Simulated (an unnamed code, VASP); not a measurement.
# SnO (Romarchite): VASP beside the unnamed code, part 2 of 2

One calculation is typed for both programs; each brings its own data sets. How far apart do they land? The cell is taken from a series of runs on this material, whose earlier steps may have relaxed, scaled, displaced or heated it; both programs get it as it stands.

VASP 6.6.1 and the unnamed code.

So far: The structure; VASP: zone-centre phonons, PBE with D3(BJ).

## (3) the unnamed code: zone-centre phonons, PBE with D3(BJ)

Level of this step: the unnamed code beside VASP: Kohn-Sham DFT, plane waves, PBE with D3(BJ) (unnamed code).

The unnamed code runs on its PAW soft_1 files.

The same cell, functional, mesh and smearing now go to the unnamed code, which takes its cutoff from its data sets.

The input, input.yaml:

```yaml
crystal:
  lattice:
    - [3.8537918286, 0.0, 0.0]
    - [0.0, 3.8537918286, 0.0]
    - [0.0, 0.0, 4.9064941519]
  atoms:
    - { symbol: O, position: [0.0, 0.0, 0.0] }
    - { symbol: O, position: [0.5, 0.5, 0.0] }
    - { symbol: Sn, position: [0.5, 0.0, 0.2361347418] }
    - { symbol: Sn, position: [0.0, 0.5, 0.7638652582] }
kpoints:
  mp_grid: { grid: [12, 12, 10] }
hamiltonian:
  xc: pbe
  dispersion: d3bj
  pseudopotentials: { kind: paw, paw: { folder: soft_1 } }
scf:
  occupations: { method: methfessel_paxton, width: 0.2 }
output:
  eigenvalues: true
phonons:
  method: dfpt
```

On the command line:

```sh
dft run input.yaml --threads 8 --pin off --max-ram 16384MiB --backend cpu --events-out ev --progress --plain --runs-dir out
```

Numbers of over 12 decimals in the logs are rounded to 6 here.

What it wrote:

```text
zone centre: on kpoints.mp_grid the ground state, and the responses unless they are solved on pairs of k-points, stand on 294 of the mesh's 1440 k-points, reduced under 4 symmetry operations, with k and −k counted as one. Each operation leaves every solved displacement unchanged or reverses it
Engine: dft, aarch64-unknown-linux-gnu
Pseudopotentials: kind: paw
Pseudopotential: O, paw, valence charge 6, recommended cutoff 420 eV (normal), soft_1/O.paw
Pseudopotential: Sn, paw, valence charge 14, recommended cutoff 420 eV (normal), soft_1/Sn.paw
Functional definition: PBE
  parameter kappa = 0.804
  parameter beta = 0.066725
  exchange = pbe_x(kappa = kappa, mu = beta*pi^2/3)
  correlation = pbe_c(beta = beta)
Crystal: 4 atoms, lattice volume = 72.870 Å³
Basis set: ecut = 420 eV, 1433 PW (Γ), exchange–correlation on 60×60×72 points (8 copies of the dense FFT grid, shifted against one another)
Bands: 24, of which v1, the nominal top of the filled ones, is band 20 counted from 1 (19 counted from 0)
Symmetry: 16 space group operations
k-points: 294 of 1440 (irreducible under 4 space group operations, time reversal used)
Non-local potential: O, projectors of the file, l = 0: 2, l = 1: 2, l = 2: 1
Non-local potential: Sn, projectors of the file, l = 0: 2, l = 1: 2, l = 2: 2, l = 3: 1
PAW form: soft (Blöchl's): semilocal exchange-correlation on the pseudo side does not see the compensation charge
PAW one-centre angular grid: O, 110 points (default); XC on 64 Gauss nodes
PAW one-centre angular grid: Sn, 590 points (default); XC on 64 Gauss nodes
Initial density: superposition of atomic densities (chi_scale 0.1, normalization cell, long waves kept (reshape's long-wave potential 0.17 eV rms))
Initial wavefunctions: pseudopotential atomic-orbital guess
Functional: x = pbe(κ = 0.804, μ = 0.219515), c = pbe(β = 0.066725)
SCF iter   1: F=—  HF=-13184.981785 eV  |F-HF|=—  |Δ(HF+E_count)|=         —  Δρ=4.72e-2  dr2=2.12e0  ethr=3.10e-3  ⟨swp⟩=5.4  Hψ=31764  notcnv=0
preconditioner: auto → Kerker (q_TF=auto, 2.469 Å⁻¹)  [metal: Δε(μ)=0.082 eV  Ē_g=18.275 eV  σ=0.200 eV  W_gap=0.33  n_scr=18 (ndim 8)  ℏωp=27.5 eV  f_vac=0.000  D(μ)=0.10/eV (n_scr^D=0)]
SCF iter   2: F=—  HF=-13184.635617 eV  |F-HF|=—  |Δ(HF+E_count)|=   3.46e-1  S|Δr|=    0.00e0  Δρ=2.51e-2  dr2=7.52e-1  ethr=3.10e-3  ⟨swp⟩=3.0  Hψ=16451  notcnv=0
SCF iter   3: F=—  HF=-13184.501191 eV  |F-HF|=—  |Δ(HF+E_count)|=   1.34e-1  S|Δr|=    0.00e0  Δρ=1.59e-2  dr2=2.29e-1  ethr=1.88e-3  ⟨swp⟩=2.7  Hψ=13632  notcnv=0
SCF iter   4: F=—  HF=-13184.468973 eV  |F-HF|=—  |Δ(HF+E_count)|=   3.22e-2  S|Δr|=    0.00e0  Δρ=4.99e-3  dr2=2.72e-2  ethr=5.74e-4  ⟨swp⟩=2.1  Hψ=10405  notcnv=0
SCF iter   5: F=—  HF=-13184.468795 eV  |F-HF|=—  |Δ(HF+E_count)|=   1.79e-4  S|Δr|=    0.00e0  Δρ=1.57e-3  dr2=3.59e-3  ethr=6.79e-5  ⟨swp⟩=2.6  Hψ=12679  notcnv=0
SCF iter   6: F=—  HF=-13184.469832 eV  |F-HF|=—  |Δ(HF+E_count)|=   1.04e-3  S|Δr|=    0.00e0  Δρ=6.85e-4  dr2=5.88e-4  ethr=8.97e-6  ⟨swp⟩=2.8  Hψ=12409  notcnv=0
SCF iter   7: F=—  HF=-13184.470079 eV  |F-HF|=—  |Δ(HF+E_count)|=   2.47e-4  S|Δr|=    0.00e0  Δρ=2.32e-4  dr2=5.64e-5  ethr=1.47e-6  ⟨swp⟩=2.7  Hψ=12943  notcnv=0
SCF iter   8: F=—  HF=-13184.470106 eV  |F-HF|=—  |Δ(HF+E_count)|=   2.73e-5  S|Δr|=    0.00e0  Δρ=8.48e-5  dr2=4.99e-6  ethr=1.41e-7  ⟨swp⟩=2.9  Hψ=12927  notcnv=0
SCF iter   9: F=—  HF=-13184.470109 eV  |F-HF|=—  |Δ(HF+E_count)|=   2.44e-6  S|Δr|=    0.00e0  Δρ=3.09e-5  dr2=6.77e-7  ethr=1.25e-8  ⟨swp⟩=2.1  Hψ=12294  notcnv=0
SCF iter  10: F=—  HF=-13184.470108 eV  |F-HF|=—  |Δ(HF+E_count)|=   9.24e-7  S|Δr|=    0.00e0  Δρ=6.58e-6  dr2=3.01e-8  ethr=1.69e-9  ⟨swp⟩=2.1  Hψ=12585  notcnv=0
SCF iter  11: F=—  HF=-13184.470108 eV  |F-HF|=—  |Δ(HF+E_count)|=   3.63e-8  S|Δr|=    0.00e0  Δρ=1.64e-6  dr2=1.77e-9  ethr=7.53e-11  ⟨swp⟩=2.0  Hψ=9626  notcnv=0
SCF iter  12: F=—  HF=-13184.470108 eV  |F-HF|=—  |Δ(HF+E_count)|=   3.89e-9  S|Δr|=    0.00e0  Δρ=7.68e-7  dr2=4.91e-10  ethr=4.41e-12  ⟨swp⟩=2.1  Hψ=12644  notcnv=0
SCF iter  13: F=—  HF=-13184.470108 eV  |F-HF|=—  |Δ(HF+E_count)|=  2.29e-10  S|Δr|=    0.00e0  Δρ=2.10e-7  dr2=3.65e-11  ethr=1.23e-12  ⟨swp⟩=2.1  Hψ=10121  notcnv=0
SCF iter  14: F=-13184.470108 eV  HF=-13184.470108 eV  |F-HF|=0.00e0  |Δ(HF+E_count)|=  1.82e-11  S|Δr|=    0.00e0  Δρ=4.86e-8  dr2=2.59e-12  ethr=1.00e-12  ⟨swp⟩=6.6  Hψ=34084  notcnv=0
SCF 1 converged in 14 iterations: F = -13184.470108 eV  dr2 = 2.59e-12
  greatest PAW one-centre occupation: 0.993 electrons in one spin orbital (limit 2), on the Sn atom at site 3 (counted from 0), in its partial waves of l = 2
DFPT response loops at Γ: preconditioner auto → Kerker (q_TF=auto, 2.469 Å⁻¹) (partly filled bands, converged f_vac=0.022); β = 1.00, the filter's whole step (`scf.mixing.beta` (0.50) is not read by the response loops under this deck's `scf.mixing.preconditioner`; to damp them name `kerker` or `kerker_dos`, under which they read `scf.mixing.beta`, and type it under 1.00, their step now; both keys bind the ground state too); Broyden in place of MSR1
SCF converged after 14 iterations
Stability not checked: this state was not tested for a lower state beside it, because cold or Methfessel-Paxton smearing, or corrected tetrahedra, fill the levels in a way that the test cannot read (fill_not_monotonic; see scf.lower_state_search)
Free energy (F): -13184.470108 eV
Harris-Foulkes:  -13184.470108 eV  (|F-HF|=0.00e0)
Internal energy: -13184.470991 eV  (E = F + TS)
E sigma→0 (E₀):  -13184.470329 eV
Entropy (-TS):   0.000884 eV (0.221 meV/atom)
Fermi energy:    9.451779 eV
Step filling:    the computed levels leave a gap of 0.2366 eV = 1.2 smearing widths at the electron count; against every level under it full and every level over it empty, smearing changes F+E_penalty+E_count by +0.428 meV and its σ→0 estimate by +0.208 meV
--- Per-component energies (eV) ---
  E_band       = -201.986643
  E_kinetic    = 671.051917
  E_local      = -3060.339338  (includes V_loc(G=0)·N_el)
  E_nonlocal   = 394.925332
  E_hartree    = 1433.406898
  E_xc         = -394.391446
  E_vxc        = -342.332942  (∫ρ·V_xc dr)
  E_paw        = -9063.443117  (= ΣΔE_a)
  E_vpaw       = -732.107547  (= ΣTr[D̂ρ^β])
  E_aug_tail   = 0.002089  (compensation charges beyond the density's cutoff)
  E_ewald      = -3164.780689
  E_disp       = -0.902636  (pairwise vdW)
  E_smearing   = 0.000884  (= −TS)
  E_closure    = -0.000000  (closes the sum)
  Σ components = -13184.470108   (vs F -13184.470108, Δ=0.00e0)
--- Band table (eV; the first three rows and the last of 294) ---
  k-point 0: bands = [... 16 lower, 6.1154, 6.3975, 6.3975, 9.3598, 11.4138, 13.7430, 14.0626, 14.0626]
  k-point 1: bands = [... 16 lower, 6.1093, 6.3961, 6.3961, 9.2732, 11.3055, 13.7176, 13.7176, 13.7805]
  k-point 2: bands = [... 16 lower, 6.0930, 6.3923, 6.3923, 8.9754, 11.1279, 13.2031, 13.2031, 13.7160]
  k-point 293: bands = [... 16 lower, 6.8004, 6.8004, 7.0408, 7.0408, 11.8112, 11.8112, 13.3366, 13.3366]
--- Phonons (Γ-DFPT): 4 representative perturbations + reference, on 294 of 1440 k-points (Σ response iterations 14) ---
  k mesh reduced under 4 symmetry operations, with k and −k counted as one. Each operation leaves every solved displacement unchanged or reverses it
  ASR residual: 2.793e-5 → 0.000e0 eV/Å²; symmetrization residual: 2.127e-6 eV/Å²
  pairwise dispersion correction: d3bj (s6 = 1.0, s8 = 0.7875, a1 = 0.4289, a2_bohr = 4.4407), with the weights of each atom's references fixed at the reference crystal's, and the forces and stress that the weights' published response gives there kept as a pressure on the atom's counted neighbours (hamiltonian.dispersion)
  ASR residual per site (eV/Å²): 1.32e-5 1.32e-5 2.79e-5 2.79e-5
  Γ frequencies (cm⁻¹): 0.00 0.00 0.00 107.16 107.16 203.07 246.91 246.91 332.28 363.83 438.98 438.98
  non-analytic LO–TO correction: not included (Born effective charges unavailable; polar crystals: no LO–TO splitting at Γ)
```

Run time: 39 s. Hardware: 8 threads of Arm Neoverse V1, shared host; peak memory 1.7 GiB.

In the SCF lines HF is the Harris–Foulkes energy and dr2 the Hartree energy of the density residual, in eV; the loop may stop once dr2 is under the threshold and the program's other checks hold. Hψ counts applications of the Hamiltonian.

## (4) Differences

Known differences besides the potentials themselves: the cutoff is 420 eV in the unnamed code and 600 eV in VASP; the unnamed code takes the dispersion share of the force constants at frozen C6 weights, VASP differentiates the full forces; VASP uses finite displacements, the unnamed code perturbation theory. Total energies have different zeros and are not compared.

Compared:

| quantity | unnamed code | VASP | difference |
| --- | --- | --- | --- |
| optical mode 1 to 2 (cm⁻¹) | 107.2 | 108.8 | -1.52 % |
| optical mode 3 (cm⁻¹) | 203.1 | 204.3 | -0.60 % |
| optical mode 4 to 5 (cm⁻¹) | 246.9 | 251.8 | -1.95 % |
| optical mode 6 (cm⁻¹) | 332.3 | 334.9 | -0.78 % |
| optical mode 7 (cm⁻¹) | 363.8 | 365.3 | -0.40 % |
| optical mode 8 to 9 (cm⁻¹) | 439.0 | 440.7 | -0.39 % |

Modes are paired by rising frequency, not by their patterns, so a pair may set unlike modes beside each other; they are those without the splitting of longitudinal modes.

## (5) What came out

| Item | Value |
| --- | --- |
| r.m.s. difference of the optical zone-centre modes, each program's sorted by frequency (zone-centre phonons, PBE with D3(BJ)) | 2.8 cm⁻¹ |
| difference in optical mode 4 to 5 (zone-centre phonons, PBE with D3(BJ)) | -2.0 % |

The r.m.s. difference of the optical zone-centre modes, each program's sorted by frequency is 2.8 cm⁻¹ (zone-centre phonons, PBE with D3(BJ)). Among the rows given in per cent, the largest difference of the zone-centre phonons, PBE with D3(BJ) pair is in optical mode 4 to 5, -2.0 %. Such differences can come from data sets, numerical settings and the points named under the comparisons, not from the functional's error against experiment.

[Lines on the potential files, build, host, timing and source positions are cut from VASP's logs without a mark.]

[Logs are printed without paths, hosts, clocks, repeated set-up lines and the standing remarks that a program may print on its own settings, such as how far it seeks lower states.]

[Hosts, paths, dates, database ids (printed as entryN), source tags and the programs' standing remarks are cut or masked in the printed files.]

[VASP runs that did not converge can be left out without a line of their own.]
